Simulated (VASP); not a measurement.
# BIr (P-6m2) in VASP: single point with PBEsol

Aim: the single point of BIr with PBEsol.

All numbers are computed with VASP 6.6.1; they aren't measurements. Logs are shortened: lines on timing, memory, paths and dates and some standing lists are left out, and cuts for length are marked.

### Step 1. The cell of the first run

The structure is hexagonal, space group P-6m2 (No. 187). The conventional cell has a = 3.042 Å, b = 3.042 Å, c = 2.703 Å, α = 90.00°, β = 90.00°, γ = 120.00°. B (site symmetry -6m2) has 6 Ir at 2.22 Å and 2 B at 2.70 Å within 2.9 Å. Within 2.9 Å of Ir (site symmetry -6m2) lie 6 B at 2.22 Å and 2 Ir at 2.70 Å.

### Step 2. Single point, PBEsol

Input file INCAR:

```
PREC = Accurate ; ENCUT = 560
EDIFF = 1E-6 ; ISMEAR = 0
SIGMA = 0.1 ; LREAL = F
LASPH = T ; NELM = 120
ALGO = Normal ; ISIF = 2
LWAVE = F ; LCHARG = T
GGA = PS ; LELF = T
LVHAR = T ; NBANDS = 17
GGA_COMPAT = F
```

Input file KPOINTS:

```
Automatic mesh
0
Gamma
  3 3 3
```

Input file POSCAR:

```
BIr
1.0
    3.0421100000      0.0000000000      0.0000000000
   -1.5210550000      2.6345445411      0.0000000000
    0.0000000000      0.0000000000      2.7029700000
B Ir
1 1
Direct
    0.0000000000      0.0000000000      0.5000000000
    0.6666666667      0.3333333333      0.0000000000
```

Potentials or basis: VASP PAW PBE potentials, release 64 (B, Ir_sv_GW).

On the command line:

```
cat potpaw_PBE.64/B/POTCAR potpaw_PBE.64/Ir_sv_GW/POTCAR > POTCAR
mpirun -np 1 vasp_std > vasp.out
```

OUTCAR:

```text
PREC = Accurate
   ENCUT = 560
   EDIFF = 1E-6
   ISMEAR = 0
   LREAL = F
   LASPH = T
   NELM = 120
   ISIF = 2
   GGA = PS

 ion  position               nearest neighbor table
   1  0.000  0.000  0.500-   2 2.22   2 2.22   2 2.22   2 2.22   2 2.22   2 2.22
   2  0.667  0.333  0.000-   1 2.22   1 2.22   1 2.22   1 2.22   1 2.22   1 2.22

  LATTYP: Found a hexagonal cell.
 ALAT       =     3.0421100000
 C/A-ratio  =     0.8885181667

  Lattice vectors:

 A1 = (   3.0421100000,   0.0000000000,   0.0000000000)
 A2 = (  -1.5210550000,   2.6345445411,   0.0000000000)
 A3 = (   0.0000000000,   0.0000000000,   2.7029700000)

Analysis of symmetry for initial positions (statically):
=====================================================================
 Subroutine PRICEL returns:
 Original cell was already a primitive cell.

 Routine SETGRP: Setting up the symmetry group for a
 hexagonal supercell.

 Subroutine GETGRP returns: Found 12 space group operations
 (whereof 12 operations were pure point group operations)
 out of a pool of 24 trial point group operations.

The static configuration has the point symmetry D_3h.

Analysis of symmetry for dynamics (positions and initial velocities):
=====================================================================
 Subroutine PRICEL returns:
 Original cell was already a primitive cell.

 Routine SETGRP: Setting up the symmetry group for a
 hexagonal supercell.

 Subroutine GETGRP returns: Found 12 space group operations
 (whereof 12 operations were pure point group operations)
 out of a pool of 24 trial point group operations.

The dynamic configuration has the point symmetry D_3h.

 Subroutine INISYM returns: Found 12 space group operations
 (whereof 12 operations are pure point group operations),
 and found     1 'primitive' translations

----------------------------------------------------------------------------------------

                                     Primitive cell

  volume of cell :      21.6632

  direct lattice vectors                    reciprocal lattice vectors
     3.042110000  0.000000000  0.000000000     0.328719211  0.189786125  0.000000000
    -1.521055000  2.634544541  0.000000000     0.000000000  0.379572250  0.000000000
     0.000000000  0.000000000  2.702970000     0.000000000  0.000000000  0.369963411

  length of vectors
     3.042110000  3.042110000  2.702970000     0.379572250  0.379572250  0.369963411

  position of ions in fractional coordinates (direct lattice)
     0.000000000  0.000000000  0.500000000
     0.666666667  0.333333333  0.000000000

  ion indices of the primitive-cell ions
   primitive index   ion index
                 1           1
                 2           2

----------------------------------------------------------------------------------------

 KPOINTS: Automatic mesh

Automatic generation of k-mesh.
 Grid dimensions read from file:
 generate k-points for:    3    3    3

 Generating k-lattice:

  Cartesian coordinates                     Fractional coordinates (reciprocal lattice)
     0.109573070  0.063262042  0.000000000     0.333333333  0.000000000  0.000000000
     0.000000000  0.126524083  0.000000000     0.000000000  0.333333333  0.000000000
     0.000000000  0.000000000  0.123321137     0.000000000  0.000000000  0.333333333

  Length of vectors
     0.126524083  0.126524083  0.123321137

  Shift w.r.t. Gamma in fractional coordinates (k-lattice)
     0.000000000  0.000000000  0.000000000

 Subroutine IBZKPT returns following result:
 ===========================================

 Found      6 irreducible k-points:

 Following reciprocal coordinates:
            Coordinates               Weight
  0.000000  0.000000  0.000000      1.000000
  0.333333  0.000000  0.000000      6.000000
  0.333333  0.333333  0.000000      2.000000
  0.000000  0.000000  0.333333      2.000000
  0.333333  0.000000  0.333333     12.000000
  0.333333  0.333333  0.333333      4.000000
   k-points           NKPTS =      6   k-points in BZ     NKDIM =      6   number of bands    NBANDS=     17
   number of dos      NEDOS =    301   number of ions     NIONS =      2
   total plane-waves  NPLWV =  13824
   dimension x,y,z NGX =    24 NGY =   24 NGZ =   24
   dimension x,y,z NGXF=    48 NGYF=   48 NGZF=   48
   ions per type =               1   1
   NGX,Y,Z   is equivalent  to a cutoff of  13.12, 13.12, 14.76 a.u.
   NGXF,Y,Z  is equivalent  to a cutoff of  26.23, 26.23, 29.52 a.u.
 SYSTEM =  unknown system
   PREC   = accura    normal or accurate (medium, high low for compatibility)
   ISTART =      0    job   : 0-new  1-cont  2-samecut
   ICHARG =      2    charge: 1-file 2-atom 10-const
   ISPIN  =      1    spin polarized calculation?
   LNONCOLLINEAR =      F non collinear calculations
   LSORBIT =      F    spin-orbit coupling
   LASPH  =      T    aspherical Exc in radial PAW
   ENCUT  =  560.0 eV  41.16 Ry    6.42 a.u.   5.87  5.87  5.22*2*pi/ulx,y,z
   NELM   =    120;   NELMIN=  2; NELMDL= -5     # of ELM steps
   EDIFF  = 0.1E-05   stopping-criterion for ELM
   LREAL  =      F    real-space projection
   EDIFFG = 0.1E-04   stopping-criterion for IOM
   NSW    =      0    number of steps for IOM
   IBRION =     -1    ionic relax: 0-MD 1-quasi-New 2-CG
   NFREE  =      0    steps in history (QN), initial steepest desc. (CG)
   ISIF   =      2    stress and relaxation
   ISYM   =      2    0-nonsym 1-usesym 2-fastsym
   POTIM  = 0.5000    time-step for ionic-motion
   TEBEG  =    0.0;   TEEND  =   0.0 temperature during run
   PSTRESS=    0.0 pullay stress
   NELECT =      20.0000    total number of electrons
   NUPDOWN=      -1.0000    fix difference up-down
   EMIN   =  10.00;   EMAX   =-10.00  energy-range for DOS
   EFERMI =   0.00;   METHOD = LEGACY
   ISMEAR =     0;   SIGMA  =   0.10  broadening in eV -4-tet -1-fermi 0-gaus
   EFERMI_NEDOS =   21; number of points for ismear=-14 and -15
   IALGO  =     38    algorithm
   IMIX   =      4    mixing-type and parameters
     AMIX     =   0.40;   BMIX     =  1.00
     AMIX_MAG =   1.60;   BMIX_MAG =  1.00
  volume/ion in A,a.u.               =      10.83        73.10
  Fermi-wavevector in a.u.,A,eV,Ry     =   1.594083  3.012380 34.573773  2.541101
  Thomas-Fermi vector in A             =   2.692213
   LORBIT       =      0    0 simple, 1 ext, 2 COOP (PROOUT), +10 PAW based schemes
   GGA     = PS    functional components
   LHFCALC =     F    Hartree Fock is set to
   AEXX    =    0.0000 exact exchange contribution
   IVDW    =     0    specifies the selected vdW correction
   LEPSILON=     F    determine dielectric tensor
   LRPA    =     F    only Hartree local field effects (RPA)
 non-spin polarized calculation
 Gauss-broadening in eV      SIGMA  =   0.10
  energy-cutoff  :      560.00
  volume of cell :       21.66
 maximum number of plane-waves:       658
 NGX is ok and might be reduce to    24
   NGX = 11   NGY = 11   NGZ = 11

 number of electron      20.0000000 magnetization

 Free energy of the ion-electron system (eV)
  ---------------------------------------------------
  ext. energy  EPLUGINS =         0.00000000
  ---------------------------------------------------
  free energy    TOTEN  =       -18.14206534 eV

  energy without entropy =      -18.13370698  energy(sigma->0) =      -18.13788616

 E-fermi :  10.2949     XC(G=0): -13.6426

 val. band max:       10.2949454611   @ k =   0.3333   0.3333   0.3333
 cond. band min:      11.6131850066   @ k =   0.3333   0.3333   0.0000
 fundamental gap:      1.3182395454
 Fermi energy:        10.2949454612

 k-point     1 :       0.0000    0.0000    0.0000
  band No.  band energies     occupation
      1     -82.1979      2.00000
      2     -38.9505      2.00000
      3     -38.8788      2.00000
      4     -38.8788      2.00000
      5      -2.5446      2.00000
      6       4.3777      2.00000
[... 9 lines left out ...]
     16      24.5655      0.00000
     17      25.1152      0.00000

 k-point     2 :       0.3333    0.0000    0.0000
  band No.  band energies     occupation
      1     -82.1917      2.00000
      2     -39.0253      2.00000
      3     -38.9344      2.00000
      4     -38.9154      2.00000
      5      -0.3351      2.00000
      6       3.6927      2.00000
[... 9 lines left out ...]
     16      25.4530      0.00000
     17      28.9497      0.00000

 k-point     3 :       0.3333    0.3333    0.0000
  band No.  band energies     occupation
      1     -82.1884      2.00000
      2     -39.0204      2.00000
      3     -39.0110      2.00000
      4     -38.9265      2.00000
      5       2.0044      2.00000
      6       2.7321      2.00000
[... 9 lines left out ...]
     16      25.0221      0.00000
     17      30.1832      0.00000

 k-point     4 :       0.0000    0.0000    0.3333
  band No.  band energies     occupation
      1     -82.1801      2.00000
      2     -39.3022      2.00000
      3     -38.8453      2.00000
      4     -38.8453      2.00000
      5      -0.1042      2.00000
      6       4.4450      2.00000
[... 9 lines left out ...]
     16      28.1072      0.00000
     17      28.1073      0.00000

 k-point     5 :       0.3333    0.0000    0.3333
  band No.  band energies     occupation
      1     -82.1735      2.00000
      2     -39.2807      2.00000
      3     -38.9863      2.00000
      4     -38.8802      2.00000
      5       1.2447      2.00000
      6       3.7114      2.00000
[... 9 lines left out ...]
     16      25.9193      0.00000
     17      27.8998      0.00000

 k-point     6 :       0.3333    0.3333    0.3333
  band No.  band energies     occupation
      1     -82.1702      2.00000
      2     -39.2702      2.00000
      3     -38.9827      2.00000
      4     -38.9714      2.00000
      5       2.0389      2.00000
      6       3.3904      2.00000
[... 9 lines left out ...]
     16      25.0412      0.00000
     17      26.6644      0.00000

------------------------ aborting loop because EDIFF is reached ----------------------------------------

  FORCE on cell =-STRESS in cart. coord.  units (eV):
  Direction    XX          YY          ZZ          XY          YZ          ZX
  --------------------------------------------------------------------------------------
  -------------------------------------------------------------------------------------
  Total       -1.9645650     -1.9645650      0.5136605      0.0000000      0.0000000      0.0000000
  in kB     -145.2965474   -145.2965474     37.9896313      0.0000000      0.0000000      0.0000000
  external PRESSURE =     -84.2011545 kB  Pullay stress =       0.0000000 kB

 VOLUME and BASIS-vectors are now :
 -----------------------------------------------------------------------------
  energy-cutoff  :      560.00
  volume of cell :       21.66
      direct lattice vectors                 reciprocal lattice vectors
     3.042110000  0.000000000  0.000000000     0.328719211  0.189786125  0.000000000
    -1.521055000  2.634544541  0.000000000     0.000000000  0.379572250  0.000000000
     0.000000000  0.000000000  2.702970000     0.000000000  0.000000000  0.369963411

 POSITION                                       TOTAL-FORCE (eV/Angst)
 -----------------------------------------------------------------------------------
      0.00000      0.00000      1.35149         0.000000      0.000000      0.000000
      1.52106      0.87818      0.00000         0.000000      0.000000      0.000000
 -----------------------------------------------------------------------------------
    total drift:                               -0.000001      0.000000      0.000000

  FREE ENERGIE OF THE ION-ELECTRON SYSTEM (eV)
  ---------------------------------------------------
  free  energy   TOTEN  =       -18.1420653446 eV

  energy  without entropy=      -18.1337069804  energy(sigma->0) =      -18.13788616
```

Run time: 11 s. Hardware: 1 thread of AMD EPYC 7R43 (Zen 3), shared host; peak memory 0.1 GiB.

Results:

| Item | Value |
| --- | --- |
| Free energy | -18.1421 eV |
| Pressure | -8.4 GPa |
| Band gap on the k mesh | zero (bands 10 and 11 overlap by 0.64 eV) |

Stress tensor (GPa, compression positive):
```
-14.53   0.00   0.00
  0.00 -14.53   0.00
  0.00   0.00   3.80
```

Caveat: the k points lie up to 0.79 Å⁻¹ apart, too coarse for converged energies and pressures of a metal; the PAW data sets were made with another functional, which shifts forces and pressure a little; spin-orbit coupling is left out, which moves the levels of the heavy elements.

The gap in the log of VASP goes by the Fermi energy; the results here count the filled bands.